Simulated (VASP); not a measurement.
# The defect Si_Sr2 in Sr2SiS4 (P2_1/m), part 2 of 3

Aim: the formation energy and local structure of the defect Si_Sr2 in Sr2SiS4 (P2_1/m). The start is a computed cell from the Materials Project.

VASP 6.6.1, plane waves and PAW; the level of theory is named at each step.

So far. Step 6 (Reference Si): The start already met the threshold, so nothing moved. Step 6 (Reference Si): Energy at zero smearing: -11.48946 eV.

### Step 7. The defect cell, charge 0

This step: PBEsol; plane waves and PAW (Si, Sr_sv, S) (VASP 6.6.1).

System of this step: Sr15Si9S32 (Si_Sr2). The cell holds 56 atoms: 9 Si, 15 Sr and 32 S. Cell: a = 13.657 Å, b = 10.903 Å, c = 13.657 Å, α = 117.0°, β = 122.5°, γ = 97.1°. It derives from Sr2SiS4 (Sr2SiS4 (P2_1/m)). Nearest the centre at fractional (0.351, 0.118, 0.517): Si1 at 0.02 Å, S34 at 2.93 Å, S49 at 2.94 Å, S45 at 3.01 Å, S55 at 3.04 Å, S26 at 3.07 Å, S41 at 3.09 Å, S29 at 3.46 Å.

Atoms within 3.3 Å of the defect's centre start slightly displaced, with symmetry off, so that a distortion can develop. The atoms relax at the host's fixed cell.

INCAR

```
SYSTEM = Sr15Si9S32
PREC = Normal
ENCUT = 300
EDIFF = 1E-05
NELM = 120
ISMEAR = 0
SIGMA = 0.05
LREAL = Auto
ALGO = Fast
GGA = PS
LORBIT = 11
LWAVE = True
LCHARG = .TRUE.
KPAR = 4
IBRION = 2
NSW = 50
ISIF = 2
EDIFFG = -0.03
POTIM = 0.4
MAXMIX = 40
ISYM = 0
```

POSCAR

```
Sr15Si9S32
1.0
   -9.0897354922      6.5640055546      7.7979513741
    3.9484274822     -6.5640055546      7.7593381221
    9.0897354922      6.5640055546     -7.7979513741
Si Sr S
9 15 32
Direct
    0.3514390800      0.1196412500      0.5175984000
    0.2732227700      0.2581399000      0.7349171300
    0.2732227700      0.7581399000      0.2349171300
    0.7732227700      0.2581399000      0.2349171300
    0.7732227700      0.7581399000      0.7349171300
    0.2267772300      0.2418601000      0.2650828700
    0.2267772300      0.7418601000      0.7650828700
    0.7267772300      0.2418601000      0.7650828700
    0.7267772300      0.7418601000      0.2650828700
    0.3505040700      0.6176273200      0.0171232500
    0.8505040700      0.1176273200      0.0171232500
    0.8505040700      0.6176273200      0.5171232500
    0.1494959300      0.3823726800      0.4828767500
    0.1494959300      0.8823726800      0.9828767500
    0.6494959300      0.3823726800      0.9828767500
    0.6494959300      0.8823726800      0.4828767500
    0.0896199300      0.3273689900      0.9877490600
    0.0896199300      0.8273689900      0.4877490600
    0.5896199300      0.3273689900      0.4877490600
    0.5896199300      0.8273689900      0.9877490600
    0.4103800700      0.1726310100      0.0122509400
    0.4103800700      0.6726310100      0.5122509400
    0.9103800700      0.1726310100      0.5122509400
    0.9103800700      0.6726310100      0.0122509400
    0.4074053700      0.4757706700      0.8183653000
    0.4076909800      0.9752385000      0.3145240900
    0.9074053700      0.4757706700      0.3183653000
    0.9074053700      0.9757706700      0.8183653000
    0.0925946300      0.0242293300      0.1816347000
    0.0925946300      0.5242293300      0.6816347000
    0.5925946300      0.0242293300      0.6816347000
    0.5925946300      0.5242293300      0.1816347000
    0.1911711600      0.2742155700      0.8330444100
    0.1942222600      0.7736433000      0.3317184900
    0.6911711600      0.2742155700      0.3330444100
    0.6911711600      0.7742155700      0.8330444100
    0.3088288400      0.2257844300      0.1669555900
    0.3088288400      0.7257844300      0.6669555900
    0.8088288400      0.2257844300      0.6669555900
    0.8088288400      0.7257844300      0.1669555900
    0.1188853600      0.1223453000      0.5054073900
    0.1168060700      0.6203233800      0.0016070000
    0.6168060700      0.1203233800      0.0016070000
    0.6168060700      0.6203233800      0.5016070000
    0.6342808800      0.3804673100      0.7503202600
    0.6312836300      0.8796766200      0.2464826900
    0.1312836300      0.3796766200      0.2464826900
    0.1312836300      0.8796766200      0.7464826900
    0.3787049500      0.3752960700      0.4968610600
    0.3831939300      0.8796766200      0.9983930000
    0.8831939300      0.3796766200      0.9983930000
    0.8831939300      0.8796766200      0.4983930000
    0.8687163700      0.1203233800      0.2535173100
    0.8687163700      0.6203233800      0.7535173100
    0.3716799300      0.1239884900      0.7531395500
    0.3687163700      0.6203233800      0.2535173100
```

KPOINTS

```
Automatic mesh
0
Gamma
2 2 2
0 0 0
```

PAW data sets: Si, Sr_sv and S (PBE family, release 64).

On the command line:

```
mpirun -np 4 vasp_std
```

Run time: 50 min. Hardware: 4 MPI ranks of Intel Xeon 6975P-C (Granite Rapids), shared host; peak memory 4 GiB.

The steps of the relaxation (22 of 30):

| step | energy less that of the first step (eV) | largest force (eV/Å) |
| --- | --- | --- |
| 1 | 0.0000 | 1.1454 |
| 2 | -0.1241 | 0.7517 |
| 4 | -0.2501 | 0.7475 |
| 5 | -0.4068 | 0.5293 |
| 7 | -0.5275 | 0.5345 |
| 8 | -0.6053 | 0.3637 |
| 9 | -0.6094 | 0.3762 |
| 11 | -0.6649 | 0.3047 |
| 12 | -0.6993 | 0.2389 |
| 13 | -0.7045 | 0.3741 |
| 15 | -0.7337 | 0.2062 |
| 16 | -0.7443 | 0.1561 |
| 18 | -0.7548 | 0.3354 |
| 19 | -0.7730 | 0.2487 |
| 20 | -0.7884 | 0.2974 |
| 22 | -0.8208 | 0.4239 |
| 23 | -0.8349 | 0.3801 |
| 24 | -0.8434 | 0.3155 |
| 26 | -0.8591 | 0.1811 |
| 27 | -0.8708 | 0.2799 |
| 29 | -0.8905 | 0.1736 |
| 30 | -0.8998 | 0.1574 |

The atoms that moved most (Å):

| atom | dx | dy | dz | length |
| --- | --- | --- | --- | --- |
| Si1 | -0.231 | 0.011 | 0.432 | 0.490 |
| S26 | 0.407 | 0.018 | -0.010 | 0.408 |
| S45 | -0.165 | -0.123 | -0.177 | 0.272 |
| S29 | -0.067 | -0.256 | -0.019 | 0.266 |
| S31 | -0.065 | 0.250 | -0.016 | 0.259 |
| S49 | -0.163 | 0.099 | -0.131 | 0.231 |
| S34 | 0.172 | -0.016 | 0.064 | 0.184 |
| S56 | 0.102 | -0.013 | 0.117 | 0.156 |

The run met its time limit with a largest force of 0.16 eV/Å at its last finished step, so it is continued.

### Step 8. Going on with the relaxation

The relaxation goes on from where it stopped.

INCAR, as its differences from that of step 7:

```diff
@@ -18,3 +18,3 @@
 EDIFFG = -0.03
-POTIM = 0.4
+POTIM = 0.25
 MAXMIX = 40
```

POSCAR

```
Sr15Si9S32
1.0
   -9.0897354922      6.5640055546      7.7979513741
    3.9484274822     -6.5640055546      7.7593381221
    9.0897354922      6.5640055546     -7.7979513741
Si Sr S
9 15 32
Direct
    0.3798960220      0.1398935677      0.5111507738
    0.2707148159      0.2509916729      0.7303831253
    0.2741610835      0.7697900381      0.2457792197
    0.7749151878      0.2587507128      0.2339897829
    0.7728018762      0.7562407584      0.7333228738
    0.2196149770      0.2327233989      0.2554188566
    0.2273212730      0.7401767158      0.7670312874
    0.7279289081      0.2332387014      0.7636384930
    0.7235264683      0.7404331997      0.2630940215
    0.3493828125      0.6117338544      0.0130286863
    0.8528050759      0.1203706003      0.0175542606
    0.8510118172      0.6136485150      0.5129647584
    0.1550243403      0.3770052950      0.4905220808
    0.1391953718      0.8818405256      0.9705422194
    0.6364852959      0.3772523839      0.9720781519
    0.6616394322      0.8822886331      0.4929318299
    0.0952106173      0.3383403643      0.9931132294
    0.0929246236      0.8325410366      0.4895012848
    0.5935558152      0.3276869053      0.4834020021
    0.5888043330      0.8306550140      0.9916862822
    0.4084512637      0.1717632953      0.0100772133
    0.4163187677      0.6794119757      0.5201859850
    0.9120001868      0.1719654076      0.5137073141
    0.9094295660      0.6792779956      0.0132584004
    0.4053442076      0.4714259158      0.8169088489
    0.4080752508      0.0047480843      0.3462966094
    0.9087392705      0.4762490165      0.3178006380
    0.9082067088      0.9711184969      0.8129227359
    0.0719122586      0.0176376635      0.1564943336
    0.0921972408      0.5230499040      0.6832281039
    0.6108299845      0.0180134454      0.6953710405
    0.5893513974      0.5232752907      0.1805216616
    0.1902139111      0.2733433057      0.8329689043
    0.1977368109      0.7940662863      0.3461755273
    0.6910051204      0.2723621111      0.3307652580
    0.6903972606      0.7726568085      0.8313420215
    0.3073608401      0.2263846101      0.1648566724
    0.3145269698      0.7213292851      0.6740278406
    0.8126722190      0.2267162745      0.6703424865
    0.7980197865      0.7214946260      0.1575464696
    0.1092650811      0.1157370952      0.5007703530
    0.1254692512      0.6382390598      0.0134662793
    0.6172667825      0.1207728298      0.0010255784
    0.6150783137      0.6155791451      0.4993257746
    0.6136704718      0.3515052016      0.7237603030
    0.6290422582      0.8806757881      0.2503909569
    0.1407411635      0.3880414215      0.2569349457
    0.1302687500      0.8755509082      0.7428128029
    0.3774400145      0.3507095987      0.4881072642
    0.3803325236      0.8803629245      0.0018502840
    0.8813405363      0.3882694664      0.9978670331
    0.8827079614      0.8753158422      0.4954697129
    0.8695086068      0.1207826461      0.2533644320
    0.8660598577      0.6155076990      0.7504919201
    0.3649601332      0.1155792978      0.7563109599
    0.3749619663      0.6384860446      0.2631563954
```

KPOINTS is that of step 7.

On the command line:

```
mpirun -np 4 vasp_std
```

Run time: 24 min. Hardware: 4 MPI ranks; peak memory 4 GiB; 1.6 h of CPU time.

Step by step:

| step | energy less that of the first step (eV) | largest force (eV/Å) |
| --- | --- | --- |
| 1 | 0.0000 | 0.1736 |
| 2 | -0.0051 | 0.1294 |
| 3 | -0.0080 | 0.1774 |
| 4 | -0.0119 | 0.1005 |
| 5 | -0.0148 | 0.1821 |
| 6 | -0.0189 | 0.1354 |
| 7 | -0.0245 | 0.1489 |
| 8 | -0.0281 | 0.1128 |
| 9 | -0.0316 | 0.0954 |
| 10 | -0.0348 | 0.0645 |
| 11 | -0.0361 | 0.0665 |
| 12 | -0.0362 | 0.0613 |
| 13 | -0.0374 | 0.0419 |
| 14 | -0.0376 | 0.0534 |
| 15 | -0.0387 | 0.0337 |
| 16 | -0.0392 | 0.0644 |
| 17 | -0.0399 | 0.0375 |
| 18 | -0.0400 | 0.0451 |
| 19 | -0.0407 | 0.0205 |

The atoms that moved most (Å):

| atom | dx | dy | dz | length |
| --- | --- | --- | --- | --- |
| S34 | -0.087 | 0.003 | -0.115 | 0.144 |
| Sr24 | 0.032 | 0.104 | 0.030 | 0.112 |
| Sr22 | 0.031 | -0.100 | 0.030 | 0.109 |
| Si1 | 0.071 | 0.000 | 0.048 | 0.085 |
| S26 | 0.054 | 0.005 | -0.007 | 0.055 |
| S40 | -0.016 | -0.041 | 0.000 | 0.044 |
| Sr20 | -0.038 | 0.002 | -0.003 | 0.039 |
| S56 | -0.016 | 0.004 | 0.033 | 0.037 |

This step gave:

```
electronic cycles   : 150
electrons           : 378
free energy (TOTEN) : -304.7527 eV
Fermi energy        : 3.381 eV
```

Valence density in the ab plane at fractional z = 0.517, through the centre, with atoms of Si and Sr and S within 0.45 Å of it. It is the smooth field of the valence electrons, not physical close to the nuclei.

Ten even steps from '0' (0.0 e/Å³) to '9' (3.2 e/Å³), each cell a mean:
```
000000000000000000000000023320000112110
000132100000000000000000268851001233320
002687410000000000000001379851001321321
014898410000000000000000256520001233210
002565200000000000000000011100000111100
000111000000001232100000000000000000000
000000000000014787310001111000000110000
000000000000016998410012332100013552000
000000000000014675100122123100148985100
000000000000001221000123232100148984100
000000000000000000000012221000024531000
000000000000000000000000000000000100000
000001232000000110000000000000000000000
000015785200012222100002220000000000000
000027996200023223100136762000000000000
000014653000123232100158972000000000000
000001110000012221000146641000000000000
000000000000001110000011100000000012210
000011100000001100000000000000000147752
001233210000010000000000000000000379972
002311320000110000000000000000000268741
002322210000011000000000000000000023210
001222100000000000000000000000000000000
000000000000000000000000000000000000000
```
Columns run along a (13.7 Å), rows up along b (10.9 Å). Atoms in or near the plane, at fractional coordinates: Si at (0.38, 0.15), Sr at (0.85, 0.62), Sr at (0.15, 0.38), Sr at (0.66, 0.88), Sr at (0.09, 0.83), Sr at (0.59, 0.33), Sr at (0.41, 0.68), Sr at (0.91, 0.17), S at (0.11, 0.11), S at (0.61, 0.61), S at (0.38, 0.35), S at (0.88, 0.88).

The run ended after 19 ionic steps, 0.041 eV below its first step, once the forces on the free atoms met EDIFFG = -0.03.

Si left its start by 0.52 Å, and its nearest neighbours now lie at 2.34, 2.41 and 2.41 Å.

### Step 9. The defect cell, charge 1, spin collinear

This step: PBEsol, spin-polarised, with small moments to start from; plane waves and PAW (Si, Sr_sv, S) (VASP 6.6.1).

This cell carries charge +1, set by NELECT and balanced by a uniform background.

INCAR

```
SYSTEM = Sr15Si9S32
PREC = Normal
ENCUT = 300
EDIFF = 1E-05
NELM = 120
ISMEAR = 0
SIGMA = 0.05
LREAL = Auto
ALGO = Fast
GGA = PS
NELECT = 377
ISPIN = 2
MAGMOM = 0.6 0 0 0 0 0 0 0 0 0 0 0 0 0 0 0 0 0 0 0 0 0 0 0 0 0.6 0 0 0 0 0 0 0 0.6 0 0 0 0 0 0 0 0 0 0 0.6 0 0 0 0 0 0 0 0 0 0 0
LORBIT = 11
LWAVE = True
LCHARG = .FALSE.
KPAR = 4
IBRION = 2
NSW = 50
ISIF = 2
EDIFFG = -0.03
POTIM = 0.4
MAXMIX = 40
ISYM = 0
```

POSCAR

```
Sr15Si9S32
1.0
   -9.0897354922      6.5640055546      7.7979513741
    3.9484274822     -6.5640055546      7.7593381221
    9.0897354922      6.5640055546     -7.7979513741
Si Sr S
9 15 32
Direct
    0.3530214200      0.1193145800      0.5200482600
    0.2732227700      0.2581399000      0.7349171300
    0.2732227700      0.7581399000      0.2349171300
    0.7732227700      0.2581399000      0.2349171300
    0.7732227700      0.7581399000      0.7349171300
    0.2267772300      0.2418601000      0.2650828700
    0.2267772300      0.7418601000      0.7650828700
    0.7267772300      0.2418601000      0.7650828700
    0.7267772300      0.7418601000      0.2650828700
    0.3505040700      0.6176273200      0.0171232500
    0.8505040700      0.1176273200      0.0171232500
    0.8505040700      0.6176273200      0.5171232500
    0.1494959300      0.3823726800      0.4828767500
    0.1494959300      0.8823726800      0.9828767500
    0.6494959300      0.3823726800      0.9828767500
    0.6494959300      0.8823726800      0.4828767500
    0.0896199300      0.3273689900      0.9877490600
    0.0896199300      0.8273689900      0.4877490600
    0.5896199300      0.3273689900      0.4877490600
    0.5896199300      0.8273689900      0.9877490600
    0.4103800700      0.1726310100      0.0122509400
    0.4103800700      0.6726310100      0.5122509400
    0.9103800700      0.1726310100      0.5122509400
    0.9103800700      0.6726310100      0.0122509400
    0.4074053700      0.4757706700      0.8183653000
    0.4037613300      0.9738510200      0.3185119200
    0.9074053700      0.4757706700      0.3183653000
    0.9074053700      0.9757706700      0.8183653000
    0.0925946300      0.0242293300      0.1816347000
    0.0925946300      0.5242293300      0.6816347000
    0.5925946300      0.0242293300      0.6816347000
    0.5925946300      0.5242293300      0.1816347000
    0.1911711600      0.2742155700      0.8330444100
    0.1913494900      0.7773051900      0.3329791000
    0.6911711600      0.2742155700      0.3330444100
    0.6911711600      0.7742155700      0.8330444100
    0.3088288400      0.2257844300      0.1669555900
    0.3088288400      0.7257844300      0.6669555900
    0.8088288400      0.2257844300      0.6669555900
    0.8088288400      0.7257844300      0.1669555900
    0.1085701500      0.1172044100      0.4997555600
    0.1168060700      0.6203233800      0.0016070000
    0.6168060700      0.1203233800      0.0016070000
    0.6168060700      0.6203233800      0.5016070000
    0.6315755700      0.3782657000      0.7460498500
    0.6312836300      0.8796766200      0.2464826900
    0.1312836300      0.3796766200      0.2464826900
    0.1312836300      0.8796766200      0.7464826900
    0.3817939900      0.3802426300      0.4984354800
    0.3831939300      0.8796766200      0.9983930000
    0.8831939300      0.3796766200      0.9983930000
    0.8831939300      0.8796766200      0.4983930000
    0.8687163700      0.1203233800      0.2535173100
    0.8687163700      0.6203233800      0.7535173100
    0.3705932900      0.1207546400      0.7531297500
    0.3687163700      0.6203233800      0.2535173100
```

KPOINTS is that of step 8.

On the command line:

```
mpirun -np 4 vasp_std
```

The job ended after 50 min (4 MPI ranks; peak memory 6.4 GiB).

Relaxation path:

| step | energy less that of the first step (eV) | largest force (eV/Å) |
| --- | --- | --- |
| 1 | 0.0000 | 0.9234 |
| 2 | -0.1320 | 0.6877 |
| 3 | -0.1921 | 0.8770 |
| 4 | -0.2868 | 0.8379 |
| 5 | -0.4715 | 0.7241 |
| 6 | -0.4075 | 1.2288 |
| 7 | -0.5203 | 0.6926 |
| 8 | -0.6754 | 0.3996 |
| 9 | -0.7385 | 0.6906 |
| 10 | -0.8354 | 0.9044 |
| 11 | -0.8384 | 1.0348 |

The atoms that moved most (Å):

| atom | dx | dy | dz | length |
| --- | --- | --- | --- | --- |
| S34 | 0.254 | 0.020 | 0.358 | 0.440 |
| S26 | 0.429 | 0.016 | -0.032 | 0.430 |
| Si1 | -0.374 | 0.051 | 0.116 | 0.395 |
| S45 | -0.067 | -0.144 | -0.282 | 0.324 |
| S49 | -0.101 | 0.146 | -0.267 | 0.320 |
| S41 | -0.162 | 0.076 | 0.139 | 0.227 |
| S55 | -0.107 | -0.051 | 0.043 | 0.126 |
| Si2 | -0.076 | -0.015 | 0.045 | 0.090 |

The stop cut the electronic loop of the last step short, so that step is set aside; the step before it may be unsound too where the loop had begun to diverge.

The run met its time limit with a largest force of 1.03 eV/Å at its last finished step, so it is continued.

(Part 2 of 3 ends here.)

[Lines on the potential files, build, host, timing and source positions are cut from VASP's logs without a mark.]

[Logs are printed without paths, hosts, clocks, repeated set-up lines and the standing remarks that a program may print on its own settings, such as how far it seeks lower states.]

[Hosts, paths, dates, database ids (printed as entryN), source tags and the programs' standing remarks are cut or masked in the printed files.]

[In band tables of VASP the shares of atoms and orbitals are scaled to a sum of 1 inside the atoms' spheres.]

[Runs that stopped without an error message from VASP are left out.]
